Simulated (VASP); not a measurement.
# SbAs (Cm) in VASP: notebook

The runs below take SbAs through single point, with PBEsol.

Program: VASP 6.6.1. These are calculated values, not measurements. Logs are shortened: lines on timing, memory, paths and dates and some standing lists are left out, and cuts for length are marked.

## (1) The cell of the first run

The structure is monoclinic, space group Cm (No. 8). The conventional cell has a = 6.972 Å, b = 4.025 Å, c = 4.295 Å, α = 90.00°, β = 122.76°, γ = 90.00°. Sb (site symmetry m) has 5 As at 2.50 to 3.23 Å within 3.3 Å. Within 3.3 Å of As (site symmetry m) lie 5 Sb at 2.50 to 3.23 Å.

## (2) Single point, PBEsol (atom 2 (As) moved by (+0.000, -0.600) A along x and y)

Input file INCAR:

```
SYSTEM = SbAs
ALGO     = Normal         ! electronic algorithm
EDIFF    = 1E-7           ! SCF threshold, eV
ENCUT    = 520            ! plane-wave cutoff, eV
GGA      = PS             ! functional
ISIF     = 2              ! what is computed and relaxed
ISMEAR   = 0              ! smearing method
LASPH    = .TRUE.         ! aspherical terms in the spheres
LCHARG   = .TRUE.         ! write CHGCAR
LELF     = .TRUE.         ! ELF
LREAL    = .FALSE.        ! projectors in reciprocal space
LVHAR    = .TRUE.       
LWAVE    = .FALSE.        ! write WAVECAR
NBANDS   = 12             ! bands
NELM     = 80             ! most SCF steps
PREC     = Accurate       ! precision mode
SIGMA    = 0.15           ! smearing width, eV
```

Input file KPOINTS:

```
k-points
0
G
  12 12 12
  0 0 0
```

Input file POSCAR:

```
SbAs
1.0
    2.0127488605      1.1620610964      3.6123300000
   -2.0127488605      1.1620610964      3.6123300000
    0.0000000000     -2.3241221929      3.6123300000
Sb As
1 1
Direct
    0.5000000000      0.5000000000      0.5000000000
   -0.0860539952     -0.0860539952      0.1721079904
```

Potentials or basis: VASP PAW PBE potentials, release 64 (Sb, As).

Command:

```console
$ cat potpaw_PBE.64/Sb/POTCAR potpaw_PBE.64/As/POTCAR > POTCAR
$ mpirun -np 1 vasp_std > vasp.out
```

OUTCAR:

```text
SYSTEM = SbAs
   EDIFF = 1E-7
   ENCUT = 520
   GGA = PS
   ISIF = 2
   ISMEAR = 0
   LASPH = .TRUE.
   LREAL = .FALSE.
   NELM = 80
   PREC = Accurate

 ion  position               nearest neighbor table
   1  0.500  0.500  0.500-   2 2.50   2 2.76   2 2.76   2 3.23   2 3.23
   2  0.914  0.914  0.172-   1 2.50   1 2.76   1 2.76   1 3.23   1 3.23

  LATTYP: Found a trigonal (rhomboedric) cell.
 ALAT       =     4.2954012614
 COS(alpha) =     0.5608613182

  Lattice vectors:

 A1 = (   2.0127488605,   1.1620610964,   3.6123300000)
 A2 = (  -2.0127488605,   1.1620610964,   3.6123300000)
 A3 = (   0.0000000000,  -2.3241221929,   3.6123300000)

Analysis of symmetry for initial positions (statically):
=====================================================================
 Subroutine PRICEL returns:
 Original cell was already a primitive cell.

 Routine SETGRP: Setting up the symmetry group for a
 trigonal (rhombohedral) supercell.

 Subroutine GETGRP returns: Found  2 space group operations
 (whereof  2 operations were pure point group operations)
 out of a pool of 12 trial point group operations.

The static configuration has the point symmetry C_1h.

Analysis of symmetry for dynamics (positions and initial velocities):
=====================================================================
 Subroutine PRICEL returns:
 Original cell was already a primitive cell.

 Routine SETGRP: Setting up the symmetry group for a
 trigonal (rhombohedral) supercell.

 Subroutine GETGRP returns: Found  2 space group operations
 (whereof  2 operations were pure point group operations)
 out of a pool of 12 trial point group operations.

The dynamic configuration has the point symmetry C_1h.

 Subroutine INISYM returns: Found  2 space group operations
 (whereof  2 operations are pure point group operations),
 and found     1 'primitive' translations

----------------------------------------------------------------------------------------

                                     Primitive cell

  volume of cell :      50.6941

  direct lattice vectors                    reciprocal lattice vectors
     2.012748860  1.162061096  3.612330000     0.248416486  0.143423325  0.092276545
    -2.012748860  1.162061096  3.612330000    -0.248416486  0.143423325  0.092276545
     0.000000000 -2.324122193  3.612330000     0.000000000 -0.286846651  0.092276545

  length of vectors
     4.295401261  4.295401261  4.295401261     0.301323683  0.301323683  0.301323683

  position of ions in fractional coordinates (direct lattice)
     0.500000000  0.500000000  0.500000000
     0.913946005  0.913946005  0.172107990

  ion indices of the primitive-cell ions
   primitive index   ion index
                 1           1
                 2           2

----------------------------------------------------------------------------------------

 KPOINTS: k-points

Automatic generation of k-mesh.
 Grid dimensions read from file:
 generate k-points for:   12   12   12

 Generating k-lattice:

  Cartesian coordinates                     Fractional coordinates (reciprocal lattice)
     0.020701374  0.011951944  0.007689712     0.083333333  0.000000000  0.000000000
    -0.020701374  0.011951944  0.007689712     0.000000000  0.083333333  0.000000000
     0.000000000 -0.023903888  0.007689712     0.000000000  0.000000000  0.083333333

  Length of vectors
     0.025110307  0.025110307  0.025110307

  Shift w.r.t. Gamma in fractional coordinates (k-lattice)
     0.000000000  0.000000000  0.000000000

 Subroutine IBZKPT returns following result:
 ===========================================

 Found    476 irreducible k-points:

 Following reciprocal coordinates:
            Coordinates               Weight
  0.000000  0.000000  0.000000      1.000000
  0.083333 -0.000000  0.000000      4.000000
  0.000000  0.000000  0.083333      2.000000
  0.166667  0.000000  0.000000      4.000000
 -0.000000 -0.000000  0.166667      2.000000
  0.250000  0.000000  0.000000      4.000000
[... 16 lines left out ...]
 -0.333333 -0.000000 -0.083333      4.000000
  0.083333  0.000000  0.333333      4.000000
 [... further k-points ...]
   k-points           NKPTS =    476   k-points in BZ     NKDIM =    476   number of bands    NBANDS=     12
   number of dos      NEDOS =    301   number of ions     NIONS =      2
   total plane-waves  NPLWV =  32768
   dimension x,y,z NGX =    32 NGY =   32 NGZ =   32
   dimension x,y,z NGXF=    64 NGYF=   64 NGZF=   64
   ions per type =               1   1
   NGX,Y,Z   is equivalent  to a cutoff of  12.39, 12.39, 12.39 a.u.
   NGXF,Y,Z  is equivalent  to a cutoff of  24.77, 24.77, 24.77 a.u.
 SYSTEM =  SbAs
   PREC   = accura    normal or accurate (medium, high low for compatibility)
   ISTART =      0    job   : 0-new  1-cont  2-samecut
   ICHARG =      2    charge: 1-file 2-atom 10-const
   ISPIN  =      1    spin polarized calculation?
   LNONCOLLINEAR =      F non collinear calculations
   LSORBIT =      F    spin-orbit coupling
   LASPH  =      T    aspherical Exc in radial PAW
   ENCUT  =  520.0 eV  38.22 Ry    6.18 a.u.   7.99  7.99  7.99*2*pi/ulx,y,z
   NELM   =     80;   NELMIN=  2; NELMDL= -5     # of ELM steps
   EDIFF  = 0.1E-06   stopping-criterion for ELM
   LREAL  =      F    real-space projection
   EDIFFG = 0.1E-05   stopping-criterion for IOM
   NSW    =      0    number of steps for IOM
   IBRION =     -1    ionic relax: 0-MD 1-quasi-New 2-CG
   NFREE  =      0    steps in history (QN), initial steepest desc. (CG)
   ISIF   =      2    stress and relaxation
   ISYM   =      2    0-nonsym 1-usesym 2-fastsym
   POTIM  = 0.5000    time-step for ionic-motion
   TEBEG  =    0.0;   TEEND  =   0.0 temperature during run
   PSTRESS=    0.0 pullay stress
   NELECT =      10.0000    total number of electrons
   NUPDOWN=      -1.0000    fix difference up-down
   EMIN   =  10.00;   EMAX   =-10.00  energy-range for DOS
   EFERMI =   0.00;   METHOD = LEGACY
   ISMEAR =     0;   SIGMA  =   0.15  broadening in eV -4-tet -1-fermi 0-gaus
   EFERMI_NEDOS =   21; number of points for ismear=-14 and -15
   IALGO  =     38    algorithm
   IMIX   =      4    mixing-type and parameters
     AMIX     =   0.40;   BMIX     =  1.00
     AMIX_MAG =   1.60;   BMIX_MAG =  1.00
  volume/ion in A,a.u.               =      25.35       171.05
  Fermi-wavevector in a.u.,A,eV,Ry     =   0.952992  1.800893 12.356717  0.908193
  Thomas-Fermi vector in A             =   2.081606
   LORBIT       =      0    0 simple, 1 ext, 2 COOP (PROOUT), +10 PAW based schemes
   GGA     = PS    functional components
   LHFCALC =     F    Hartree Fock is set to
   AEXX    =    0.0000 exact exchange contribution
   IVDW    =     0    specifies the selected vdW correction
   LEPSILON=     F    determine dielectric tensor
   LRPA    =     F    only Hartree local field effects (RPA)
 non-spin polarized calculation
 Gauss-broadening in eV      SIGMA  =   0.15
  energy-cutoff  :      520.00
  volume of cell :       50.69
 maximum number of plane-waves:      1394
   NGX = 15   NGY = 15   NGZ = 15

 number of electron      10.0000001 magnetization

 Free energy of the ion-electron system (eV)
  ---------------------------------------------------
  ext. energy  EPLUGINS =         0.00000000
  ---------------------------------------------------
  free energy    TOTEN  =        -9.32261816 eV

  energy without entropy =       -9.31644455  energy(sigma->0) =       -9.31953136

 E-fermi :   6.2661     XC(G=0):  -9.9435

 val. band max:        6.2598737542   @ k =   0.3333   0.0833  -0.1667
 cond. band min:       6.2662639338   @ k =   0.0833  -0.0000  -0.4167
 fundamental gap:      0.0063901796
 Fermi energy:         6.2661456665

 k-point     1 :       0.0000    0.0000    0.0000
  band No.  band energies     occupation
      1      -7.4618      2.00000
      2       1.3903      2.00000
      3       3.1520      2.00000
      4       4.9919      2.00000
      5       5.5441      2.00000
      6       8.0505      0.00000
      7       8.6805      0.00000
      8      10.2649      0.00000
      9      11.6944      0.00000
     10      13.1044      0.00000
     11      13.6263      0.00000
     12      13.8987      0.00000

 k-point     2 :       0.0833   -0.0000    0.0000
  band No.  band energies     occupation
      1      -7.3814      2.00000
      2       1.0112      2.00000
      3       3.2808      2.00000
      4       4.9977      2.00000
      5       5.4722      2.00000
      6       7.9953      0.00000
      7       8.6015      0.00000
      8      10.2052      0.00000
      9      11.6070      0.00000
     10      12.4539      0.00000
     11      13.2476      0.00000
     12      14.3606      0.00000

 k-point     3 :       0.0000    0.0000    0.0833
  band No.  band energies     occupation
      1      -7.3904      2.00000
      2       1.1594      2.00000
      3       3.1633      2.00000
      4       4.9769      2.00000
      5       5.4269      2.00000
      6       8.1032      0.00000
      7       8.5060      0.00000
      8      10.0002      0.00000
      9      11.6573      0.00000
     10      12.8391      0.00000
     11      13.0295      0.00000
     12      14.6662      0.00000
[... 286 lines left out ...]
 k-point    23 :      -0.3333   -0.0000   -0.0833
  band No.  band energies     occupation
      1      -6.3666      2.00000
      2      -1.6339      2.00000
      3       3.1135      2.00000
      4       4.5101      2.00000
      5       5.3466      2.00000
      6       7.4808      0.00000
      7       8.0288      0.00000
      8       9.5175      0.00000
      9      12.1249      0.00000
     10      13.0808      0.00000
     11      14.5571      0.00000
     12      17.1291      0.00000

 k-point    24 :       0.0833    0.0000    0.3333
  band No.  band energies     occupation
      1      -6.5379      2.00000
      2      -0.8907      2.00000
      3       2.7886      2.00000
      4       4.1572      2.00000
      5       5.9217      1.99883
      6       6.3783      0.29031
      7       8.5161      0.00000
      8       8.6883      0.00000
      9      12.3940      0.00000
     10      13.3396      0.00000
     11      14.8861      0.00000
     12      17.8106      0.00000

 [... further k-points ...]

------------------------ aborting loop because EDIFF is reached ----------------------------------------

  FORCE on cell =-STRESS in cart. coord.  units (eV):
  Direction    XX          YY          ZZ          XY          YZ          ZX
  --------------------------------------------------------------------------------------
  -------------------------------------------------------------------------------------
  Total        0.0535040      2.4678633      0.3641218      0.0000000      1.4884224      0.0000000
  in kB        1.6909858     77.9963840     11.5080065      0.0000000     47.0413274      0.0000000
  external PRESSURE =      30.3984587 kB  Pullay stress =       0.0000000 kB

 VOLUME and BASIS-vectors are now :
 -----------------------------------------------------------------------------
  energy-cutoff  :      520.00
  volume of cell :       50.69
      direct lattice vectors                 reciprocal lattice vectors
     2.012748860  1.162061096  3.612330000     0.248416486  0.143423325  0.092276545
    -2.012748860  1.162061096  3.612330000    -0.248416486  0.143423325  0.092276545
     0.000000000 -2.324122193  3.612330000     0.000000000 -0.286846651  0.092276545

 POSITION                                       TOTAL-FORCE (eV/Angst)
 -----------------------------------------------------------------------------------
      0.00000     -0.00000      5.41850         0.000000     -1.811167     -0.653224
      0.00000      1.72412      7.22466         0.000000      1.811167      0.653224
 -----------------------------------------------------------------------------------
    total drift:                                0.000000      0.000077      0.000010

  FREE ENERGIE OF THE ION-ELECTRON SYSTEM (eV)
  ---------------------------------------------------
  free  energy   TOTEN  =        -9.3226181630 eV

  energy  without entropy=       -9.3164445490  energy(sigma->0) =       -9.31953136
```

Wall time 2 min (1 thread of Intel Xeon Platinum 8488C (Sapphire Rapids), shared host); peak memory 0.44 GiB.

What came out:

| Item | Value |
| --- | --- |
| Free energy | -9.3226 eV |
| Pressure | 3.0 GPa |
| Largest force | 1.925 eV/Å |
| Band gap on the k mesh | zero (bands 5 and 6 overlap by 1.07 eV) |

Forces in eV/Å, atoms in the order of the input:
```
Sb   0.000 -1.811 -0.653
As   0.000  1.811  0.653
```

Levels at points of the mesh, in eV from the Fermi level:
```
           k point  band 2  band 3  band 4  band 5  band 6  band 7  band 8  band 9
(0.00, 0.00, 0.00)   -4.88   -3.11   -1.27   -0.72    1.78    2.41    4.00    5.43
(0.50, 0.00, 0.00)   -9.48   -2.82   -1.44   -1.11    0.10    1.64    1.98    7.29
(0.00, 0.00, 0.50)   -8.38   -2.95   -1.83   -1.14   -0.03    1.06    1.60    7.39
(0.50, 0.50, 0.00)   -9.30   -4.59   -3.74   -3.53    1.78    5.54    6.07    7.54
(0.50, 0.00, 0.50)   -8.11   -5.44   -4.42   -2.62    0.88    6.09    6.89    7.02
(0.50, 0.50, 0.50)  -10.49   -1.77   -1.40    0.25    1.05    1.96    2.78    7.75
```

Caveat: the cell differs from its parent crystal (atom 2 (As) moved by (+0.000, -0.600) A along x and y); the stress differs along the axes, from 0 to 8 GPa; the PAW data sets were made with another functional, which shifts forces and pressure a little; spin-orbit coupling is left out, which moves the levels of the heavy elements.

## (3) Single point, PBEsol (atom 2 (As) moved by (+0.000, -0.300) A along x and y)

Input file INCAR:

```
SYSTEM = SbAs
PREC     = Accurate       ! precision mode
ENCUT    = 520            ! plane-wave cutoff, eV
EDIFF    = 1E-6           ! SCF threshold, eV
ISMEAR   = 0              ! smearing method
SIGMA    = 0.15           ! smearing width, eV
LREAL    = .FALSE.        ! projectors in reciprocal space
LASPH    = .TRUE.         ! aspherical terms in the spheres
NELM     = 80             ! most SCF steps
ALGO     = Normal         ! electronic algorithm
ISIF     = 2              ! what is computed and relaxed
LWAVE    = .FALSE.        ! write WAVECAR
LCHARG   = .FALSE.        ! write CHGCAR
GGA      = PS             ! functional
NBANDS   = 12             ! bands
```

Input file KPOINTS:

```
Automatic mesh
0
G
  12 12 12
  0 0 0
```

POSCAR, as its differences from that of step 2:

```diff
@@ -9,2 +9,2 @@
     0.5000000000      0.5000000000      0.5000000000
-   -0.0860539952     -0.0860539952      0.1721079904
+   -0.0430269976     -0.0430269976      0.0860539952
```

Potentials or basis: VASP PAW PBE potentials, release 64 (Sb, As).

Command:

```console
$ cat potpaw_PBE.64/Sb/POTCAR potpaw_PBE.64/As/POTCAR > POTCAR
$ mpirun -np 1 vasp_std > vasp.out
```

Wall time 86 s (1 thread of Intel Xeon Platinum 8488C (Sapphire Rapids), shared host); peak memory 0.44 GiB.

The run converged. Its results:

```
Free energy            : -9.5887 eV
Pressure               : -2.0 GPa
Largest force          : 0.143 eV/Å
Band gap on the k mesh : zero (bands 5 and 6 overlap by 1.03 eV)
```

Forces on the atoms (eV/Å):
```
Sb   0.000 -0.110 -0.091
As   0.000  0.110  0.091
```

Stress tensor (GPa, compression positive):
```
-1.95  0.00  0.00
 0.00  1.77  0.51
 0.00  0.51 -5.96
```

Levels at points of the mesh, in eV from the Fermi level:
```
           k point  band 3  band 4  band 5  band 6  band 7  band 8
(0.00, 0.00, 0.00)   -2.54   -1.22   -1.10    2.95    3.24    4.02
(0.50, 0.00, 0.00)   -1.84   -1.11   -0.76   -0.04    0.71    0.97
(0.00, 0.00, 0.50)   -1.93   -0.99   -0.85    0.02    0.31    0.96
(0.50, 0.50, 0.00)   -5.42   -3.93   -3.31    2.30    5.44    5.81
(0.50, 0.00, 0.50)   -5.76   -4.11   -3.07    1.97    5.76    5.96
(0.50, 0.50, 0.50)   -0.98   -0.94    0.42    0.93    1.03    1.62
```

Caveat: the cell differs from its parent crystal (atom 2 (As) moved by (+0.000, -0.300) A along x and y); the stress differs along the axes, from -6 to 2 GPa; the PAW data sets were made with another functional, which shifts forces and pressure a little; spin-orbit coupling is left out, which moves the levels of the heavy elements.
